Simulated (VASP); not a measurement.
# ZrRh4 (a cell with a defect) in VASP: a series of runs, part 2 of 2

VASP 6.6.1. Earlier steps stand in the parts before.

## (4) Single point, LDA

INCAR reads:

```
PREC     = Accurate       # precision mode
ENCUT    = 520            # plane-wave cutoff, eV
EDIFF    = 1E-7           # SCF threshold, eV
ISMEAR   = -1             # smearing method
SIGMA    = 0.05           # smearing width, eV
LREAL    = Auto         
LASPH    = T              # aspherical terms in the spheres
NELM     = 100            # most SCF steps
ALGO     = Fast           # electronic algorithm
ISIF     = 2              # what is computed and relaxed
LWAVE    = F              # write WAVECAR
LCHARG   = T              # write CHGCAR
LELF     = T              # ELF
LVHAR    = T            
NBANDS   = 121            # bands
```

KPOINTS reads:

```
Automatic mesh
0
Gamma
  3 2 3
```

POSCAR reads:

```
ZrRh4
1.0
   -3.9233079100      0.0000000000     -3.9233079100
    0.0000000000     -7.8466158200      0.0000000000
   -3.9233079100      0.0000000000      3.9233079100
Zr Rh
3 12
Direct
    0.3435998247      0.9999955395      0.3438149493
    0.9859368672      0.4999959103      0.9861769707
    0.5129021112      0.4999938712      0.5131429794
    0.7510153364      0.7598987840      0.2511040256
    0.2508699120      0.7599005682      0.7512578614
    0.9397997798      0.9999955395      0.5536768869
    0.5534567920      0.9999960493      0.9400183454
    0.7524211654      0.7461297908      0.7526528577
    0.2440896641      0.7131805543      0.2443386887
    0.7510150816      0.2400912525      0.2511035159
    0.2508700394      0.2400894683      0.7512579888
    0.9979247104      0.4999939987      0.5079486382
    0.5077039467      0.4999928517      0.9981678726
    0.7524238417      0.2538607555      0.7526534949
    0.2440876250      0.2868092273      0.2443379240
```

Potentials or basis: VASP PAW LDA potentials, release 64 (Zr_sv, Rh_pv).

On the command line:

```
$ cat potpaw_LDA.64/Zr_sv/POTCAR potpaw_LDA.64/Rh_pv/POTCAR > POTCAR
$ mpirun -np 1 vasp_std > vasp.out
```

OUTCAR:

```text
PREC = Accurate
   ENCUT = 520
   EDIFF = 1E-7
   ISMEAR = -1
   LREAL = Auto
   LASPH = T
   NELM = 100
   ISIF = 2

 ion  position               nearest neighbor table
   1  0.344  1.000  0.344-  15 2.38   9 2.38   7 2.52   6 2.52  10 2.99   4 2.99  11 2.99   5 2.99
                             6 3.51   7 3.51
   2  0.986  0.500  0.986-   9 2.63  15 2.63  12 2.65  13 2.65  14 2.66   8 2.66   4 2.83  10 2.83
                             5 2.83  11 2.83  13 2.90  12 2.90   3 3.71
   3  0.513  0.500  0.513-  12 2.69  13 2.69  15 2.69   9 2.69  14 2.69   8 2.69  11 2.83  10 2.83
                             5 2.83   4 2.83  13 2.86  12 2.86   2 3.71
   4  0.751  0.760  0.251-   6 2.73   9 2.76   8 2.77   7 2.78   8 2.78  13 2.82   3 2.83   2 2.83
                             9 2.84  12 2.84   1 2.99
   5  0.251  0.760  0.751-   7 2.73   9 2.76   8 2.77   6 2.78   8 2.78  12 2.82   3 2.83   2 2.83
                             9 2.84  13 2.84   1 2.99
   6  0.940  1.000  0.554-  14 2.50   8 2.50   1 2.52  10 2.73   4 2.73  11 2.78   5 2.78   7 3.03
                            15 3.30   9 3.30   1 3.51
   7  0.553  1.000  0.940-  14 2.50   8 2.50   1 2.52  11 2.73   5 2.73  10 2.78   4 2.78   6 3.03
                            15 3.30   9 3.30   1 3.51
   8  0.752  0.746  0.753-   7 2.50   6 2.50   2 2.66   3 2.69  12 2.73  13 2.73   5 2.77   4 2.77
                             4 2.78   5 2.78
   9  0.244  0.713  0.244-   1 2.38  12 2.61  13 2.61   2 2.63   3 2.69   4 2.76   5 2.76   5 2.84
                             4 2.84   6 3.30   7 3.30  15 3.35
  10  0.751  0.240  0.251-   6 2.73  15 2.76  14 2.77   7 2.78  14 2.78  13 2.82   3 2.83   2 2.83
                            15 2.84  12 2.84   1 2.99
  11  0.251  0.240  0.751-   7 2.73  15 2.76  14 2.77   6 2.78  14 2.78  12 2.82   3 2.83   2 2.83
                            15 2.84  13 2.84   1 2.99
  12  0.998  0.500  0.508-  15 2.61   9 2.61   2 2.65   3 2.69  14 2.73   8 2.73  11 2.82   5 2.82
                            10 2.84   4 2.84   3 2.86   2 2.90
  13  0.508  0.500  0.998-  15 2.61   9 2.61   2 2.65   3 2.69  14 2.73   8 2.73  10 2.82   4 2.82
                            11 2.84   5 2.84   3 2.86   2 2.90
  14  0.752  0.254  0.753-   7 2.50   6 2.50   2 2.66   3 2.69  12 2.73  13 2.73  11 2.77  10 2.77
                            10 2.78  11 2.78
[... 198 lines left out ...]
  free energy    TOTEN  =      -134.68810443 eV

  energy without entropy =     -134.58238155  energy(sigma->0) =     -134.63524299

 E-fermi :   9.8477     XC(G=0): -13.1840

 val. band max:        9.7779799902   @ k =   0.0000   0.5000   0.0000
 cond. band min:       9.8600312865   @ k =   0.3333   0.0000   0.0000
 fundamental gap:      0.0820512963
 Fermi energy:         9.8477197948

 k-point     1 :       0.0000    0.0000    0.0000
  band No.  band energies     occupation
      1     -38.4787      2.00000
      2     -38.1676      2.00000
      3     -38.1209      2.00000
      4     -36.4178      2.00000
      5     -36.4150      2.00000
      6     -36.3846      2.00000
[... 1219 lines left out ...]
    119      12.4166      0.00000
    120      12.5197      0.00000
 [bands above 120 left out]

------------------------ aborting loop because EDIFF is reached ----------------------------------------

  FORCE on cell =-STRESS in cart. coord.  units (eV):
  Direction    XX          YY          ZZ          XY          YZ          ZX
  --------------------------------------------------------------------------------------
  -------------------------------------------------------------------------------------
  Total      -15.7278955     -6.7729659     -9.6913422      0.0000000      0.0000000     -0.0001552
  in kB     -104.3191464    -44.9233671    -64.2802178      0.0000000      0.0000000     -0.0010295
  external PRESSURE =     -71.1742437 kB  Pullay stress =       0.0000000 kB

 VOLUME and BASIS-vectors are now :
 -----------------------------------------------------------------------------
  energy-cutoff  :      520.00
  volume of cell :      241.56
      direct lattice vectors                 reciprocal lattice vectors
    -3.923307910  0.000000000 -3.923307910    -0.127443477  0.000000000 -0.127443477
     0.000000000 -7.846615820  0.000000000     0.000000000 -0.127443477  0.000000000
    -3.923307910  0.000000000  3.923307910    -0.127443477  0.000000000  0.127443477

 POSITION                                       TOTAL-FORCE (eV/Angst)
 -----------------------------------------------------------------------------------
     -2.69694     -7.84658      0.00084        -2.427216      0.000000      0.000567
     -7.73721     -3.92328      0.00094         0.071133      0.000000     -0.000113
     -4.02549     -3.92326      0.00095         0.268261      0.000000      0.000105
     -3.93162     -5.96263     -1.96131         0.132833      0.031705     -0.002501
     -3.93166     -5.96265      1.96318         0.132291      0.031916      0.001826
     -5.85937     -7.84658     -1.51488         0.256888      0.000000     -0.200168
     -5.85936     -7.84658      1.51660         0.257097      0.000000      0.201009
     -5.90487     -5.85459      0.00091         0.100199     -0.083249      0.000177
     -1.91625     -5.59605      0.00098         0.339438     -0.224712     -0.000694
     -3.93162     -1.88390     -1.96131         0.132833     -0.031705     -0.002501
     -3.93166     -1.88389      1.96318         0.132291     -0.031916      0.001826
     -5.90800     -3.92326     -1.92233         0.081940      0.000000     -0.034063
     -5.90800     -3.92325      1.92424         0.082376      0.000000      0.035048
     -5.90488     -1.99195      0.00090         0.100199      0.083249      0.000177
     -1.91624     -2.25048      0.00098         0.339438      0.224712     -0.000694
 -----------------------------------------------------------------------------------
    total drift:                                0.000690     -0.087521     -0.003006

  FREE ENERGIE OF THE ION-ELECTRON SYSTEM (eV)
  ---------------------------------------------------
  free  energy   TOTEN  =      -134.6881044269 eV

  energy  without entropy=     -134.5823815487  energy(sigma->0) =     -134.63524299
```

Wall time 6.9 min (1 thread of AMD EPYC 9R45 (Zen 5), shared host); peak memory 0.33 GiB.

What came out:

- Free energy: -134.6881 eV
- Pressure: -7.1 GPa
- Largest force: 2.427 eV/Å
- Band gap on the k mesh: none (metal or under the smearing width)

Forces on the atoms (eV/Å):
```
Zr  -2.427  0.000  0.001
Zr   0.071  0.000  0.000
Zr   0.268  0.000  0.000
Rh   0.133  0.032 -0.003
Rh   0.132  0.032  0.002
Rh   0.257  0.000 -0.200
Rh   0.257  0.000  0.201
Rh   0.100 -0.083  0.000
Rh   0.339 -0.225 -0.001
Rh   0.133 -0.032 -0.003
Rh   0.132 -0.032  0.002
Rh   0.082  0.000 -0.034
Rh   0.082  0.000  0.035
Rh   0.100  0.083  0.000
Rh   0.339  0.225 -0.001
```

Caveat: the k mesh is coarse (spacing up to 0.40 Å⁻¹), so the values aren't converged.

## (5) Single point, LDA

INCAR, as its differences from that of step 4:

```diff
@@ -2,3 +2,3 @@
 ENCUT    = 520            # plane-wave cutoff, eV
-EDIFF    = 1E-7           # SCF threshold, eV
+EDIFF    = 1E-6           # SCF threshold, eV
 ISMEAR   = -1             # smearing method
```

KPOINTS reads:

```
regular mesh
0
Gamma
  3 2 3
```

POSCAR reads:

```
ZrRh4
1.0
   -3.9233079100      0.0000000000     -3.9233079100
    0.0000000000     -7.8466158200      0.0000000000
   -3.9233079100      0.0000000000      3.9233079100
Zr Rh
3 12
Direct
    0.0006105588      0.0000463894      0.0008906795
    0.0005231555      0.5000031746      0.0008647040
    0.5005807485      0.5000811700      0.5009192383
    0.7419088628      0.7567333429      0.2594988549
    0.2591310530      0.7567177948      0.7422674888
    0.0005713291      0.0000736623      0.5008460858
    0.5005955319      0.0000310962      0.0008644491
    0.7419653203      0.7567102756      0.7422737335
    0.2591176714      0.7567036486      0.2594666117
    0.7418624734      0.2433284442      0.2595386172
    0.2591708154      0.2433461589      0.7422290008
    0.0005616434      0.5000148994      0.5008552617
    0.5005393293      0.5000324866      0.0008844577
    0.7418786587      0.2433190134      0.7422291283
    0.2591894221      0.2433422081      0.2595039526
```

Potentials or basis: VASP PAW LDA potentials, release 64 (Zr_sv, Rh_pv).

On the command line:

```
$ cat potpaw_LDA.64/Zr_sv/POTCAR potpaw_LDA.64/Rh_pv/POTCAR > POTCAR
$ mpirun -np 1 vasp_std > vasp.out
```

OUTCAR:

```text
PREC = Accurate
   ENCUT = 520
   EDIFF = 1E-6
   ISMEAR = -1
   LREAL = Auto
   LASPH = T
   NELM = 100
   ISIF = 2

 ion  position               nearest neighbor table
   1  0.001  0.000  0.001-   6 2.77   7 2.77   7 2.77   6 2.77   9 2.79  15 2.79   5 2.79  11 2.79
                             8 2.79   4 2.79  14 2.79  10 2.79
   2  0.001  0.500  0.001-  13 2.77  12 2.77  12 2.77  13 2.77   8 2.86   9 2.86  11 2.86  15 2.86
                             5 2.86  14 2.86  10 2.86   4 2.86
   3  0.501  0.500  0.501-   8 2.76   4 2.76   5 2.76  14 2.76   9 2.76  10 2.76  11 2.76  15 2.77
                            13 2.77  12 2.77  12 2.77  13 2.77
   4  0.742  0.757  0.259-   8 2.68   9 2.68   7 2.74   6 2.74   3 2.76   1 2.79  13 2.81  12 2.81
                             2 2.86   9 2.87   8 2.87
   5  0.259  0.757  0.742-   9 2.68   8 2.68   7 2.74   6 2.74   3 2.76   1 2.79  12 2.81  13 2.81
                             2 2.86   8 2.87   9 2.87
   6  0.001  0.000  0.501-  15 2.74  11 2.74  10 2.74  14 2.74   9 2.74   5 2.74   4 2.74   8 2.74
                             1 2.77   1 2.77
   7  0.501  0.000  0.001-  14 2.74  10 2.74   4 2.74   8 2.74  15 2.74   5 2.74  11 2.74   9 2.74
                             1 2.77   1 2.77
   8  0.742  0.757  0.742-   4 2.68   5 2.68   7 2.74   6 2.74   3 2.76   1 2.79  13 2.81  12 2.81
                             2 2.86   5 2.87   4 2.87
   9  0.259  0.757  0.259-   4 2.68   5 2.68   6 2.74   7 2.74   3 2.76   1 2.79  12 2.81  13 2.81
                             2 2.86   5 2.87   4 2.87
  10  0.742  0.243  0.260-  15 2.68  14 2.68   6 2.74   7 2.74   3 2.76   1 2.79  13 2.81  12 2.81
                             2 2.86  14 2.87  15 2.87
  11  0.259  0.243  0.742-  14 2.68  15 2.68   6 2.74   7 2.74   3 2.76   1 2.79  12 2.81  13 2.81
                             2 2.86  15 2.87  14 2.87
  12  0.001  0.500  0.501-   3 2.77   2 2.77   2 2.77   3 2.77  11 2.81   9 2.81  15 2.81   5 2.81
                            10 2.81   8 2.81   4 2.81  14 2.81
  13  0.501  0.500  0.001-   3 2.77   2 2.77   2 2.77   3 2.77   9 2.81  15 2.81   4 2.81  10 2.81
                             8 2.81   5 2.81  11 2.81  14 2.81
  14  0.742  0.243  0.742-  10 2.68  11 2.68   7 2.74   6 2.74   3 2.76   1 2.79  13 2.81  12 2.81
                             2 2.86  11 2.87  10 2.87
[... 196 lines left out ...]
  free energy    TOTEN  =      -137.03619529 eV

  energy without entropy =     -136.90972491  energy(sigma->0) =     -136.97296010

 E-fermi :   9.8546     XC(G=0): -13.2317

 val. band max:        9.8390301632   @ k =   0.0000   0.5000   0.0000
 cond. band min:       9.8572544697   @ k =   0.0000   0.5000   0.0000
 fundamental gap:      0.0182243065
 Fermi energy:         9.8546351539

 k-point     1 :       0.0000    0.0000    0.0000
  band No.  band energies     occupation
      1     -38.4472      2.00000
      2     -38.4194      2.00000
      3     -38.2959      2.00000
      4     -36.3143      2.00000
      5     -36.2246      2.00000
      6     -36.2206      2.00000
[... 1219 lines left out ...]
    119      12.3324      0.00000
    120      12.3881      0.00000
 [bands above 120 left out]

------------------------ aborting loop because EDIFF is reached ----------------------------------------

  FORCE on cell =-STRESS in cart. coord.  units (eV):
  Direction    XX          YY          ZZ          XY          YZ          ZX
  --------------------------------------------------------------------------------------
  -------------------------------------------------------------------------------------
  Total      -20.8450385    -25.6471964    -20.8399104     -0.0005769     -0.0005586      0.0006371
  in kB     -138.2598597   -170.1113559   -138.2258462     -0.0038262     -0.0037052      0.0042260
  external PRESSURE =    -148.8656873 kB  Pullay stress =       0.0000000 kB

 VOLUME and BASIS-vectors are now :
 -----------------------------------------------------------------------------
  energy-cutoff  :      520.00
  volume of cell :      241.56
      direct lattice vectors                 reciprocal lattice vectors
    -3.923307910  0.000000000 -3.923307910    -0.127443477  0.000000000 -0.127443477
     0.000000000 -7.846615820  0.000000000     0.000000000 -0.127443477  0.000000000
    -3.923307910  0.000000000  3.923307910    -0.127443477  0.000000000  0.127443477

 POSITION                                       TOTAL-FORCE (eV/Angst)
 -----------------------------------------------------------------------------------
     -0.00589     -0.00036      0.00110         0.001794     -0.000353      0.000038
     -0.00545     -3.92333      0.00134         0.000720     -0.000012     -0.000351
     -3.92919     -3.92394      0.00133         0.001646      0.000892     -0.000417
     -3.92883     -5.93780     -1.89264        -0.000132     -0.005532     -0.008790
     -3.92879     -5.93767      1.89549         0.000251     -0.005844      0.007526
     -1.96721     -0.00058      1.96273        -0.001093      0.000558      0.001061
     -1.96738     -0.00024     -1.96060         0.000108      0.000011      0.000778
     -5.82313     -5.93761      0.00121        -0.007343     -0.007673     -0.000063
     -2.03457     -5.93756      0.00137         0.006324     -0.005843      0.000207
     -3.92880     -1.90930     -1.89231         0.000119      0.005918     -0.009725
     -3.92880     -1.90944      1.89519        -0.000082      0.006139      0.008386
     -1.96721     -3.92342      1.96281        -0.000518     -0.000567      0.000749
     -1.96724     -3.92356     -1.96030        -0.000250     -0.000161      0.000570
     -5.82261     -1.90923      0.00138        -0.008977      0.006867      0.000018
     -2.03499     -1.90941      0.00123         0.007432      0.005599      0.000013
 -----------------------------------------------------------------------------------
    total drift:                               -0.001794     -0.002608     -0.002005

  FREE ENERGIE OF THE ION-ELECTRON SYSTEM (eV)
  ---------------------------------------------------
  free  energy   TOTEN  =      -137.0361952885 eV

  energy  without entropy=     -136.9097249081  energy(sigma->0) =     -136.97296010
```

OSZICAR:

```text
N       E                     dE             d eps       ncg     rms          rms(c)
DAV:   1     0.300244182956E+04    0.30024E+04   -0.13068E+05  2444   0.200E+03
DAV:   2     0.230923498151E+02   -0.29793E+04   -0.29263E+04  2497   0.640E+02
[... 13 lines left out ...]
RMM:  16    -0.137036233143E+03   -0.16540E-04   -0.15935E-03  3734   0.907E-02    0.778E-02
RMM:  17    -0.137036195823E+03    0.37321E-04   -0.50706E-04  3501   0.562E-02    0.375E-02
RMM:  18    -0.137036195797E+03    0.26292E-07   -0.20973E-04  3927   0.312E-02    0.245E-02
RMM:  19    -0.137036196828E+03   -0.10313E-05   -0.65208E-05  3614   0.191E-02    0.191E-02
RMM:  20    -0.137036196274E+03    0.55421E-06   -0.23828E-05  3268   0.115E-02    0.133E-02
RMM:  21    -0.137036195288E+03    0.98507E-06   -0.99376E-06  2908   0.797E-03
   1 F= -.13703620E+03 E0= -.13697296E+03  d E =-.126470E+00
```

It took 8.8 min on 1 thread of AMD EPYC 7R13 (Zen 3), shared host; peak memory 0.32 GiB.

What came out:

| Item | Value |
| --- | --- |
| Free energy | -137.0362 eV |
| Pressure | -14.9 GPa |
| Largest force | 0.011 eV/Å |
| Band gap on the k mesh | none (metal or under the smearing width) |

Forces in eV/Å, atoms in the order of the input:
```
Zr   0.002  0.000  0.000
Zr   0.001  0.000  0.000
Zr   0.002  0.001  0.000
Rh   0.000 -0.006 -0.009
Rh   0.000 -0.006  0.008
Rh  -0.001  0.001  0.001
Rh   0.000  0.000  0.001
Rh  -0.007 -0.008  0.000
Rh   0.006 -0.006  0.000
Rh   0.000  0.006 -0.010
Rh   0.000  0.006  0.008
Rh  -0.001 -0.001  0.001
Rh   0.000  0.000  0.001
Rh  -0.009  0.007  0.000
Rh   0.007  0.006  0.000
```

Stress tensor (GPa, compression positive):
```
-13.83   0.00   0.00
  0.00 -17.01   0.00
  0.00   0.00 -13.82
```

Caveat: the k mesh is coarse (spacing up to 0.40 Å⁻¹), so the values aren't converged.
